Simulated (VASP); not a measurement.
# CdIn (P-6m2) in VASP: a series of runs, part 2 of 2

VASP 6.6.1. The steps go on from the part before.

## (4) Single point, r2SCAN

The input, POSCAR:

```
CdIn
1.0
    3.1401150000      0.0000000000      0.0000000000
   -1.5700575000      2.7194193608      0.0000000000
    0.0000000000      0.0000000000      5.7718480000
Cd In
1 1
Direct
    0.0000000000      0.0000000000      0.5000000000
    0.6666670000      0.3333330000      0.0000000000
```

The input, INCAR.step1:

```
ALGO     = Normal         # electronic algorithm
EDIFF    = 1E-4           # SCF threshold, eV
ENCUT    = 520            # plane-wave cutoff, eV
GGA      = PE             # functional
ISMEAR   = -1             # smearing method
LASPH    = T              # aspherical terms in the spheres
LCHARG   = F              # write CHGCAR
LREAL    = F              # projectors in reciprocal space
LWAVE    = T              # write WAVECAR
NBANDS   = 20             # bands
NELM     = 80             # most SCF steps
PREC     = Accurate       # precision mode
SIGMA    = 0.1            # smearing width, eV
```

The input, INCAR.step2:

```
ALGO     = Normal         # electronic algorithm
EDIFF    = 1E-6           # SCF threshold, eV
ENCUT    = 520            # plane-wave cutoff, eV
ISIF     = 2              # what is computed and relaxed
ISMEAR   = -1             # smearing method
ISTART   = 1            
LASPH    = T              # aspherical terms in the spheres
LCHARG   = F              # write CHGCAR
LMIXTAU  = T            
LREAL    = F              # projectors in reciprocal space
LWAVE    = F              # write WAVECAR
METAGGA  = R2SCAN         # meta-GGA
NBANDS   = 20             # bands
NELM     = 80             # most SCF steps
PREC     = Accurate       # precision mode
SIGMA    = 0.1            # smearing width, eV
```

The input, KPOINTS:

```
k-points
0
Gamma
  10 10 5
```

Potentials or basis: VASP PAW PBE potentials, release 64 (Cd, In_d).

On the command line:

```bash
$ cat potpaw_PBE.64/Cd/POTCAR potpaw_PBE.64/In_d/POTCAR > POTCAR
$ cp INCAR.step1 INCAR
$ mpirun -np 1 vasp_std > vasp.out
$ cp INCAR.step2 INCAR
$ mpirun -np 1 vasp_std > vasp.out
```

OUTCAR:

```text
EDIFF = 1E-6
   ENCUT = 520
   ISIF = 2
   ISMEAR = -1
   ISTART = 1
   LASPH = T
   LREAL = F
   METAGGA = R2SCAN
   NELM = 80
   PREC = Accurate

 ion  position               nearest neighbor table
   1  0.000  0.000  0.500-   2 3.41   2 3.41   2 3.41   2 3.41   2 3.41   2 3.41
   2  0.667  0.333  0.000-   1 3.41   1 3.41   1 3.41   1 3.41   1 3.41   1 3.41

  LATTYP: Found a hexagonal cell.
 ALAT       =     3.1401150000
 C/A-ratio  =     1.8381008339

  Lattice vectors:

 A1 = (   3.1401150000,   0.0000000000,   0.0000000000)
 A2 = (  -1.5700575000,   2.7194193608,   0.0000000000)
 A3 = (   0.0000000000,   0.0000000000,   5.7718480000)

Analysis of symmetry for initial positions (statically):
=====================================================================
 Subroutine PRICEL returns:
 Original cell was already a primitive cell.

 Routine SETGRP: Setting up the symmetry group for a
 hexagonal supercell.

 Subroutine GETGRP returns: Found 12 space group operations
 (whereof 12 operations were pure point group operations)
 out of a pool of 24 trial point group operations.

The static configuration has the point symmetry D_3h.

Analysis of symmetry for dynamics (positions and initial velocities):
=====================================================================
 Subroutine PRICEL returns:
 Original cell was already a primitive cell.

 Routine SETGRP: Setting up the symmetry group for a
 hexagonal supercell.

 Subroutine GETGRP returns: Found 12 space group operations
 (whereof 12 operations were pure point group operations)
 out of a pool of 24 trial point group operations.

The dynamic configuration has the point symmetry D_3h.

 Subroutine INISYM returns: Found 12 space group operations
 (whereof 12 operations are pure point group operations),
 and found     1 'primitive' translations

[... 101 lines left out ...]
   ISYM   =      2    0-nonsym 1-usesym 2-fastsym
   POTIM  = 0.5000    time-step for ionic-motion
   TEBEG  =    0.0;   TEEND  =   0.0 temperature during run
   PSTRESS=    0.0 pullay stress
   NELECT =      25.0000    total number of electrons
   NUPDOWN=      -1.0000    fix difference up-down
   EMIN   =  10.00;   EMAX   =-10.00  energy-range for DOS
   EFERMI =   0.00;   METHOD = LEGACY
   ISMEAR =    -1;   SIGMA  =   0.10  broadening in eV -4-tet -1-fermi 0-gaus
   EFERMI_NEDOS =   21; number of points for ismear=-14 and -15
   IALGO  =     38    algorithm
   IMIX   =      4    mixing-type and parameters
     AMIX     =   0.40;   BMIX     =  1.00
     AMIX_MAG =   1.60;   BMIX_MAG =  1.00
  volume/ion in A,a.u.               =      24.64       166.30
  Fermi-wavevector in a.u.,A,eV,Ry     =   1.305597  2.467221 23.192283  1.704585
  Thomas-Fermi vector in A             =   2.436456
   LORBIT       =      0    0 simple, 1 ext, 2 COOP (PROOUT), +10 PAW based schemes
   METAGGA = R2SCAN    functional components
   LHFCALC =     F    Hartree Fock is set to
   AEXX    =    0.0000 exact exchange contribution
   IVDW    =     0    specifies the selected vdW correction
   LEPSILON=     F    determine dielectric tensor
   LRPA    =     F    only Hartree local field effects (RPA)
 non-spin polarized calculation
  energy-cutoff  :      520.00
  volume of cell :       49.29
 maximum number of plane-waves:      1348
 NGX is ok and might be reduce to    24
   NGX = 11   NGY = 11   NGZ = 21

 number of electron      24.9999994 magnetization

 Free energy of the ion-electron system (eV)
  ---------------------------------------------------
  ext. energy  EPLUGINS =         0.00000000
  ---------------------------------------------------
  free energy    TOTEN  =       -42.54912936 eV

  energy without entropy =      -42.51925822  energy(sigma->0) =      -42.53419379

 E-fermi :   5.1433     XC(G=0): -11.2122

 val. band max:        5.0887174039   @ k =   0.3000   0.3000   0.2000
 cond. band min:       5.1664473470   @ k =   0.3000   0.1000   0.0000
 fundamental gap:      0.0777299431
 Fermi energy:         5.1433336008

 k-point     1 :       0.0000    0.0000    0.0000
  band No.  band energies     occupation
      1     -10.3028      2.00000
      2     -10.1575      2.00000
      3     -10.1575      2.00000
      4      -9.8723      2.00000
      5      -9.8723      2.00000
      6      -4.7130      2.00000
[... 541 lines left out ...]
     19      16.9999      0.00000
     20      17.5143      0.00000

 [... further k-points ...]
[... 5 lines left out ...]
  --------------------------------------------------------------------------------------
  -------------------------------------------------------------------------------------
  Total        0.2427872      0.2427872     -0.3861852      0.0000000      0.0000000      0.0000000
  in kB        7.8922313      7.8922313    -12.5536377      0.0000000      0.0000000      0.0000000
  external PRESSURE =       1.0769417 kB  Pullay stress =       0.0000000 kB

 VOLUME and BASIS-vectors are now :
 -----------------------------------------------------------------------------
  energy-cutoff  :      520.00
  volume of cell :       49.29
      direct lattice vectors                 reciprocal lattice vectors
     3.140115000  0.000000000  0.000000000     0.318459674  0.183862779  0.000000000
    -1.570057500  2.719419361  0.000000000     0.000000000  0.367725557  0.000000000
     0.000000000  0.000000000  5.771848000     0.000000000  0.000000000  0.173254736

 POSITION                                       TOTAL-FORCE (eV/Angst)
 -----------------------------------------------------------------------------------
      0.00000      0.00000      2.88592         0.000000      0.000000      0.000000
      1.57006      0.90647      0.00000        -0.000000     -0.000000      0.000000
 -----------------------------------------------------------------------------------
    total drift:                               -0.000522      0.000302      0.000000

  FREE ENERGIE OF THE ION-ELECTRON SYSTEM (eV)
  ---------------------------------------------------
  free  energy   TOTEN  =       -42.5491293616 eV

  energy  without entropy=      -42.5192582224  energy(sigma->0) =      -42.53419379
```

OUTCAR.step1:

```text
EDIFF = 1E-4
   ENCUT = 520
   GGA = PE
   ISMEAR = -1
   LASPH = T
   LREAL = F
[... 772 lines left out ...]
 -----------------------------------------------------------------------------------
      0.00000      0.00000      2.88592         0.000000     -0.000000      0.000000
      1.57006      0.90647      0.00000        -0.000000      0.000000      0.000000
 -----------------------------------------------------------------------------------
    total drift:                               -0.000540      0.000312      0.000000

  FREE ENERGIE OF THE ION-ELECTRON SYSTEM (eV)
  ---------------------------------------------------
  free  energy   TOTEN  =        -3.2005101336 eV

  energy  without entropy=       -3.1681731640  energy(sigma->0) =       -3.18434165
```

Wall time 2.4 min (1 thread of AMD EPYC 7R43 (Zen 3), shared host); peak memory 0.16 GiB.

Results:

- Free energy: -42.5491 eV
- Pressure: 0.1 GPa

Caveat: the PAW data sets were made with another functional, which shifts forces and pressure a little; spin-orbit coupling is left out, which moves the levels of the heavy elements.

## (5) Single point, r2SCAN

POSCAR is that of step 4.

The input, INCAR.step1:

```
SYSTEM = CdIn
  PREC = Accurate
  ENCUT = 520
  ISMEAR = -1
  SIGMA = 0.05
  LREAL = .FALSE.
  LASPH = .TRUE.
  NELM = 100
  NBANDS = 20
  GGA = PE
  ALGO = Normal
  EDIFF = 1E-4
  LWAVE = .TRUE.
  LCHARG = .FALSE.
```

The input, INCAR.step2:

```
SYSTEM = CdIn
  PREC = Accurate
  ENCUT = 520
  EDIFF = 1E-7
  ISMEAR = -1
  SIGMA = 0.05
  LREAL = .FALSE.
  LASPH = .TRUE.
  NELM = 100
  ALGO = Normal
  ISIF = 2
  LWAVE = .FALSE.
  LCHARG = .FALSE.
  METAGGA = R2SCAN
  LMIXTAU = .TRUE.
  NBANDS = 20
  ISTART = 1
```

The input, KPOINTS:

```
Automatic mesh
0
G
  10 10 5
  0 0 0
```

On the command line:

```bash
$ cat potpaw_PBE.64/Cd/POTCAR potpaw_PBE.64/In_d/POTCAR > POTCAR
$ cp INCAR.step1 INCAR
$ mpirun -np 1 vasp_std > vasp.out
$ cp INCAR.step2 INCAR
$ mpirun -np 1 vasp_std > vasp.out
```

Run time: 2.9 min. Hardware: 1 thread of AMD EPYC 7R43 (Zen 3), shared host; peak memory 0.16 GiB.

It converged, with:

- Free energy: -42.5381 eV
- Pressure: 0.1 GPa

Stress tensor (GPa, compression positive):
```
 0.93  0.00  0.00
 0.00  0.93  0.00
 0.00  0.00 -1.55
```

Levels at points of the mesh, in eV from the Fermi level:
```tsv
k point	band 10	band 11	band 12	band 13	band 14	band 15	band 16	band 17
(0.00, 0.00, 0.00)	-8.94	-8.94	-4.22	-3.39	9.75	11.90	11.90	13.09
(0.50, 0.00, 0.00)	-8.62	-3.75	-3.29	0.88	1.64	1.91	4.13	6.45
```

Caveat: the PAW data sets were made with another functional, which shifts forces and pressure a little; spin-orbit coupling is left out, which moves the levels of the heavy elements.

## (6) The runs side by side

| smearing | gap on the mesh (eV) | pressure (GPa) |
| --- | --- | --- |
| fermi-dirac 0.3 eV | none | 0.3 |
| fermi-dirac 0.2 eV | none | 0.2 |
| fermi-dirac 0.1 eV | none | 0.1 |
| fermi-dirac 0.05 eV | none | 0.1 |

Alike in all rows: task single point; level r2SCAN; potentials or basis VASP PAW PBE potentials, release 64 (Cd, In_d); no spin polarisation; cell as given; k mesh 10 × 10 × 5; cutoff (eV) 520.

Every run on the cell as given and a fine mesh finds a metal.

Caveats: the PAW data sets were made with another functional, which shifts forces and pressure a little; spin-orbit coupling is left out, which moves the levels of the heavy elements.

Total energies depend on the potentials used, so only differences within one code and one set of settings carry meaning.
